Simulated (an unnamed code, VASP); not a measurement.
# Cross-check of BaIBr between VASP and the unnamed code, part 2 of 2

Wanted: the spread between two codes on one cell, functional and k mesh. The cell is taken from a series of runs on this material, whose earlier steps may have relaxed, scaled, displaced or heated it; both programs get it as it stands.

VASP 6.6.1 and the unnamed code.

So far: The starting structure; the unnamed code: relaxation of cell and atoms, r2SCAN.

## 3. VASP: relaxation of cell and atoms, r2SCAN

Level of this step: r2SCAN; plane waves and PAW (Ba_sv, I, Br) (VASP).

The same cell, functional, mesh and smearing now go to VASP, with its own data sets.

Lines of VASP's logs that name or quote its potential files are left out.

The input, INCAR:

```
SYSTEM = BaIBr
PREC = Accurate
ENCUT = 550
EDIFF = 1E-07
NELM = 120
ISMEAR = -1
SIGMA = 0.02
LREAL = .FALSE.
ALGO = Normal
METAGGA = R2SCAN
LASPH = .TRUE.
NBANDS = 60
LORBIT = 11
LWAVE = .FALSE.
LCHARG = .FALSE.
ISIF = 3
IBRION = 2
NSW = 80
EDIFFG = -0.005
GGA_COMPAT = .FALSE.
NELMIN = 4
EFERMI = MIDGAP
LMIXTAU = .TRUE.
KPAR = 2
```

The input, POSCAR:

```
BaIBr
1.0
    8.8144600000      0.0000000000      0.0000000000
    0.0000000000      5.1242910000      0.0000000000
    0.0000000000      0.0000000000     10.1916780000
Ba I Br
4 4 4
Direct
    0.7288245962      0.2500000000      0.3751370481
    0.2711755173      0.7500000000      0.6248629519
    0.7711755173      0.7500000000      0.8751370481
    0.2288245962      0.2500000000      0.1248629519
    0.4716106262      0.2500000000      0.8317765730
    0.5283894873      0.7500000000      0.1682234270
    0.0283894873      0.7500000000      0.3317765730
    0.9716106262      0.2500000000      0.6682234270
    0.8564719506      0.2500000000      0.0666858539
    0.1435281628      0.7500000000      0.9333141461
    0.6435281628      0.7500000000      0.5666858539
    0.3564719506      0.2500000000      0.4333141461
```

The input, KPOINTS:

```
Automatic mesh
0
Gamma
4 4 2
0 0 0
```

The projector-augmented-wave data sets are Ba_sv, I and Br (PBE family, release 64).

Started as:

```bash
$ mpirun -np 2 vasp_std
```

Numbers of over 12 decimals in the logs are rounded to 6 here.

Log:

```text
[banner, memory and clock lines left out]
running    2 mpi-ranks, on    1 nodes
 distrk:  each k-point on    1 cores,    2 groups
 distr:  one band on    1 cores,    1 groups

 POSCAR found type information on POSCAR BaI Br
 POSCAR found :  3 types and      12 ions
|                                                                             |
|               ----> ADVICE to this user running VASP <----                  |
|                                                                             |
|     You enforced a specific xc type in the INCAR file but a different       |
|     [... a line on the potential file left out ...]
|     I HOPE YOU KNOW WHAT YOU ARE DOING!                                     |
|                                                                             |

 LDA part: xc-table for (None), standard interpolation
 POSCAR, INCAR and KPOINTS ok, starting setup
 FFT: planning ... GRIDC
 FFT: planning ... GRID_SOFT
 FFT: planning ... GRID
 WAVECAR not read
 entering main loop
       N       E                     dE             d eps       ncg     rms          rms(c)
DAV:   1     0.488428833552E+03    0.48843E+03   -0.41453E+04  2160   0.145E+03
DAV:   2    -0.235753111496E+03   -0.72418E+03   -0.70206E+03  3124   0.258E+02
DAV:   3    -0.303114426020E+03   -0.67361E+02   -0.67104E+02  2468   0.858E+01
DAV:   4    -0.305007723635E+03   -0.18933E+01   -0.18885E+01  3208   0.138E+01
DAV:   5    -0.305051498704E+03   -0.43775E-01   -0.43752E-01  2948   0.207E+00    0.793E+00
DAV:   6    -0.298071604530E+03    0.69799E+01   -0.46982E+00  2600   0.713E+00    0.686E+00
DAV:   7    -0.287459584110E+03    0.10612E+02   -0.32700E+00  2416   0.829E+00    0.273E+00
DAV:   8    -0.284518452303E+03    0.29411E+01   -0.20404E+00  2436   0.802E+00    0.104E+00
DAV:   9    -0.284635647413E+03   -0.11720E+00   -0.10207E+00  2404   0.589E+00    0.612E-01
DAV:  10    -0.285007479788E+03   -0.37183E+00   -0.19738E-01  2428   0.274E+00    0.342E-01
DAV:  11    -0.284997810141E+03    0.96696E-02   -0.40900E-02  2512   0.131E+00    0.184E-01
DAV:  12    -0.285022165295E+03   -0.24355E-01   -0.32922E-02  2372   0.115E+00    0.108E-01
DAV:  13    -0.285024952599E+03   -0.27873E-02   -0.16280E-03  2576   0.225E-01    0.748E-02
DAV:  14    -0.285025842749E+03   -0.89015E-03   -0.57922E-04  2576   0.119E-01    0.525E-02
[...]
DAV:  18    -0.285027015585E+03   -0.66803E-04   -0.11909E-05  2440   0.224E-02    0.250E-02
DAV:  19    -0.285027079396E+03   -0.63811E-04   -0.42527E-05  2352   0.417E-02    0.142E-02
DAV:  20    -0.285027083691E+03   -0.42949E-05   -0.88371E-06  2500   0.135E-02    0.156E-02
DAV:  21    -0.285027082361E+03    0.13303E-05   -0.73069E-07  2272   0.400E-03    0.855E-03
DAV:  22    -0.285027082887E+03   -0.52638E-06   -0.38000E-07  2228   0.234E-03    0.385E-03
DAV:  23    -0.285027083550E+03   -0.66266E-06   -0.13840E-07  1544   0.188E-03    0.220E-03
DAV:  24    -0.285027084436E+03   -0.88583E-06   -0.40838E-07  1952   0.454E-03    0.143E-03
DAV:  25    -0.285027084428E+03    0.74315E-08   -0.43172E-08  1388   0.129E-03
   1 F= -.28502708E+03 E0= -.28502708E+03  d E =-.285027E+03
[... from here on, the cycles between the ionic steps are left out ...]
   2 F= -.28502724E+03 E0= -.28502724E+03  d E =-.156905E-03
   3 F= -.28502755E+03 E0= -.28502755E+03  d E =-.468721E-03
   4 F= -.28502748E+03 E0= -.28502748E+03  d E =-.400182E-03
   5 F= -.28502764E+03 E0= -.28502764E+03  d E =-.551397E-03
   6 F= -.28502774E+03 E0= -.28502774E+03  d E =-.108394E-03
   7 F= -.28502775E+03 E0= -.28502775E+03  d E =-.113759E-03
 curvature:  -2.04 expect dE=-0.145E-03 dE for cont linesearch -0.953E-07
 trial: gam= 0.84958 g(F)=  0.524E-05 g(S)=  0.656E-04 ort =-0.246E-05 (trialstep = 0.182E+01)
 search vector abs. value=  0.160E-03
 bond charge predicted
       N       E                     dE             d eps       ncg     rms          rms(c)
DAV:   1    -0.285028056946E+03   -0.30741E-03   -0.36735E-02  2160   0.635E-01    0.111E-01
DAV:   2    -0.285027861932E+03    0.19501E-03   -0.11544E-03  2488   0.127E-01    0.564E-02
DAV:   3    -0.285027811759E+03    0.50173E-04   -0.20929E-04  2528   0.595E-02    0.258E-02
DAV:   4    -0.285027812259E+03   -0.49999E-06   -0.52711E-05  2448   0.348E-02    0.124E-02
DAV:   5    -0.285027810765E+03    0.14941E-05   -0.40136E-05  2324   0.378E-02    0.666E-03
DAV:   6    -0.285027825642E+03   -0.14878E-04   -0.29878E-05  2264   0.304E-02    0.287E-03
DAV:   7    -0.285027828815E+03   -0.31724E-05   -0.24309E-06  2504   0.898E-03    0.100E-03
DAV:   8    -0.285027828964E+03   -0.14978E-06   -0.84034E-07  2408   0.526E-03    0.536E-04
DAV:   9    -0.285027829091E+03   -0.12666E-06   -0.13672E-07  1552   0.234E-03    0.257E-04
DAV:  10    -0.285027829147E+03   -0.56255E-07   -0.49578E-08  1376   0.123E-03
   8 F= -.28502783E+03 E0= -.28502783E+03  d E =-.795632E-04
 trial-energy change:   -0.000080  1 .order   -0.000076   -0.000125   -0.000027
 step:   2.2089(harm=  2.3145)  dis= 0.00192  next Energy=  -285.027832 (dE=-0.825E-04)
 reached required accuracy - stopping structural energy minimisation
```

Parts of OUTCAR (step 3):

```text
ion  position               nearest neighbor table
   1  0.729  0.250  0.375-  11 3.31  11 3.31  12 3.34   9 3.34   8 3.67   7 3.71   7 3.71   6 3.76
                             6 3.76
   2  0.271  0.750  0.625-  12 3.31  12 3.31  11 3.34  10 3.34   7 3.67   8 3.71   8 3.71   5 3.76
                             5 3.76
   3  0.771  0.750  0.875-   9 3.31   9 3.31  10 3.34  11 3.34   6 3.67   5 3.71   5 3.71   8 3.76
                             8 3.76
   4  0.229  0.250  0.125-  10 3.31  10 3.31   9 3.34  12 3.34   5 3.67   6 3.71   6 3.71   7 3.76
                             7 3.76
   5  0.472  0.250  0.832-   4 3.67   3 3.71   3 3.71   2 3.76   2 3.76
   6  0.528  0.750  0.168-   3 3.67   4 3.71   4 3.71   1 3.76   1 3.76
   7  0.028  0.750  0.332-   2 3.67   1 3.71   1 3.71   4 3.76   4 3.76
   8  0.972  0.250  0.668-   1 3.67   2 3.71   2 3.71   3 3.76   3 3.76
   9  0.856  0.250  0.067-   3 3.31   3 3.31   4 3.34   1 3.34
  10  0.144  0.750  0.933-   4 3.31   4 3.31   3 3.34   2 3.34
  11  0.644  0.750  0.567-   1 3.31   1 3.31   2 3.34   3 3.34
  12  0.356  0.250  0.433-   2 3.31   2 3.31   1 3.34   4 3.34

  LATTYP: Found a simple orthorhombic cell.
 ALAT       =     5.1242910000
 B/A-ratio  =     1.7201325998
 C/A-ratio  =     1.9888952442

 Subroutine GETGRP returns: Found  8 space group operations
 (whereof  2 operations were pure point group operations)

The static configuration has the point symmetry S_2 .
 The point group associated with its full space group is D_2h.

 Found     18 irreducible k-points:

   k-points           NKPTS =     18   k-points in BZ     NKDIM =     18   number of bands    NBANDS=     60

   dimension x,y,z NGX =    70 NGY =   40 NGZ =   80
   dimension x,y,z NGXF=   140 NGYF=   80 NGZF=  160

   ENCUT  =  550.0 eV  40.42 Ry    6.36 a.u.  16.86  9.80 19.49*2*pi/ulx,y,z

   NELECT =      96.0000    total number of electrons

 k-points in reciprocal lattice and weights: Automatic mesh
   0.00000000  0.00000000  0.00000000       0.031
   0.25000000  0.00000000  0.00000000       0.062
   0.50000000  0.00000000  0.00000000       0.031
   0.00000000  0.25000000  0.00000000       0.062
   0.25000000  0.25000000  0.00000000       0.125
   0.50000000  0.25000000  0.00000000       0.062
   0.00000000  0.50000000  0.00000000       0.031
   0.25000000  0.50000000  0.00000000       0.062
   0.50000000  0.50000000  0.00000000       0.031
[...]
0.25000000  0.50000000  0.50000000       0.062
   0.50000000  0.50000000  0.50000000       0.031

 average (electrostatic) potential at core
       1 -42.6838       2 -42.6838       3 -42.6838       4 -42.6838       5 -97.8618
       6 -97.8618       7 -97.8618       8 -97.8618       9 -67.5851      10 -67.5851
      11 -67.5851      12 -67.5851

 E-fermi :   3.0428

 k-point     1 :       0.0000    0.0000    0.0000
  band No.  band energies     occupation
    ...
     44       0.5336      2.00000
     45       0.7396      2.00000
     46       0.8441      2.00000
     47       0.9122      2.00000
     48       1.0492      2.00000
     49       5.0364      0.00000
     50       5.6751      0.00000
     51       5.8113      0.00000
     52       5.9122      0.00000
     53       6.0074      0.00000
    ...

 k-point     2 :       0.2500    0.0000    0.0000
  band No.  band energies     occupation
    ...
     44       0.5139      2.00000
     45       0.6249      2.00000
     46       0.7656      2.00000
     47       0.8199      2.00000
     48       1.0124      2.00000
     49       5.2460      0.00000
     50       5.7526      0.00000
     51       5.8003      0.00000
     52       5.8621      0.00000
     53       6.0835      0.00000
    ...

 k-point     3 :       0.5000    0.0000    0.0000
  band No.  band energies     occupation
    ...
     44       0.5381      2.00000
     45       0.5644      2.00000
     46       0.5644      2.00000
     47       0.9167      2.00000
     48       0.9167      2.00000
     49       5.5395      0.00000
     50       5.5395      0.00000
     51       5.9984      0.00000
     52       5.9984      0.00000
     53       6.2456      0.00000
    ...

  Total       -0.0148975     -0.0039526     -0.0208956      0.0000000      0.0000000      0.0000000
  in kB       -0.0518502     -0.0137571     -0.0727266      0.0000000      0.0000000      0.0000000
  external PRESSURE =      -0.0461113 kB  Pullay stress =       0.0000000 kB

  energy-cutoff  :      550.00
  volume of cell :      460.33
      direct lattice vectors                 reciprocal lattice vectors
     8.816813856 -0.000000000  0.000000000     0.113419657  0.000000000  0.000000000
    -0.000000000  5.126099306  0.000000000     0.000000000  0.195080107  0.000000000
     0.000000000  0.000000000 10.185300955     0.000000000  0.000000000  0.098180702

 POSITION                                       TOTAL-FORCE (eV/Angst)
 -----------------------------------------------------------------------------------
      6.42952      1.28152      3.82294         0.003530     -0.000000      0.002705
      2.38729      3.84457      6.36236        -0.003530      0.000000     -0.002705
      6.79570      3.84457      8.91559        -0.003530      0.000000      0.002705
      2.02112      1.28152      1.26971         0.003530     -0.000000     -0.002705
      4.15940      1.28152      8.46016        -0.001294      0.000000      0.000731
      4.65741      3.84457      1.72514         0.001294     -0.000000     -0.000731
      0.24901      3.84457      3.36751         0.001294     -0.000000      0.000731
      8.56781      1.28152      6.81779        -0.001294      0.000000     -0.000731
      7.55208      1.28152      0.67488        -0.004454      0.000000      0.001073
      1.26473      3.84457      9.51042         0.004454     -0.000000     -0.001073
      5.67314      3.84457      5.76753         0.004454     -0.000000      0.001073
      3.14368      1.28152      4.41777        -0.004454      0.000000     -0.001073
 -----------------------------------------------------------------------------------
    total drift:                               -0.000076     -0.000047     -0.000543

  FREE ENERGIE OF THE ION-ELECTRON SYSTEM (eV)
  ---------------------------------------------------
  free  energy   TOTEN  =      -285.0278291473 eV

  energy  without entropy=     -285.0278291473  energy(sigma->0) =     -285.02782915

 reached required accuracy - stopping structural energy minimisation

 total charge
# of ion       s       p       d       tot
------------------------------------------
    1        2.006   5.626   0.187   7.818
    2        2.006   5.626   0.187   7.818
    3        2.006   5.626   0.187   7.818
    4        2.006   5.626   0.187   7.818
    5        1.496   2.884   0.004   4.384
    6        1.496   2.884   0.004   4.384
    7        1.496   2.884   0.004   4.384
    8        1.496   2.884   0.004   4.384
    9        1.599   3.343   0.005   4.948
   10        1.599   3.343   0.005   4.948
   11        1.599   3.343   0.005   4.948
   12        1.599   3.343   0.005   4.948
--------------------------------------------------
tot         20.406  47.413   0.783  68.603

[... 3 further parts left out ...]
```

Harder data sets than Ba_sv exist (the GW ones), and pressures, volumes and forces can shift noticeably with them. The run keeps the 8 symmetry operations of its start, so it cannot find a distortion of lower symmetry.

## 4. Side by side

Known differences besides the potentials themselves: VASP keeps PBE cores, the unnamed code makes them for the functional; the data sets hold 136 valence electrons in the unnamed code (on its default PAW (the set named soft_2) files) and 96 in VASP; the cutoff is 500 eV in the unnamed code and 550 eV in VASP; the unnamed code adds a Pulay correction to the stress that steers its cell, VASP none. Total energies have different zeros and are not compared.

The two programs side by side:

| quantity | unnamed code | VASP | difference |
| --- | --- | --- | --- |
| volume (Å³) | 455.37 | 460.33 | -1.08 % |
| edge a after relaxation, in the typed setting (Å) | 8.784 | 8.817 | -0.37 % |
| edge b after relaxation, in the typed setting (Å) | 5.108 | 5.126 | -0.36 % |
| edge c after relaxation, in the typed setting (Å) | 10.149 | 10.185 | -0.35 % |

## 5. What came out

```yaml
difference_in_volume_relaxation_of_cell_and_atoms_r2scan: -1.1 %
```

In words: The difference in volume is -1.1 % (relaxation of cell and atoms, r2SCAN), within the 1.2 % picked in this series as the mark of a large difference, as far as the stopping tolerances let one tell. The data sets hold unlike numbers of valence electrons (136 in the unnamed code and 96 in VASP), so part of the differences may come from the potentials. How closely two codes agree says nothing of how well the functional describes the real material.

[Lines on the potential files, build, host, timing and source positions are cut from VASP's logs without a mark.]

[Logs are printed without paths, hosts, clocks, repeated set-up lines and the standing remarks that a program may print on its own settings, such as how far it seeks lower states.]

[Hosts, paths, dates, database ids (printed as entryN), source tags and the programs' standing remarks are cut or masked in the printed files.]

[VASP runs that did not converge can be left out without a line of their own.]
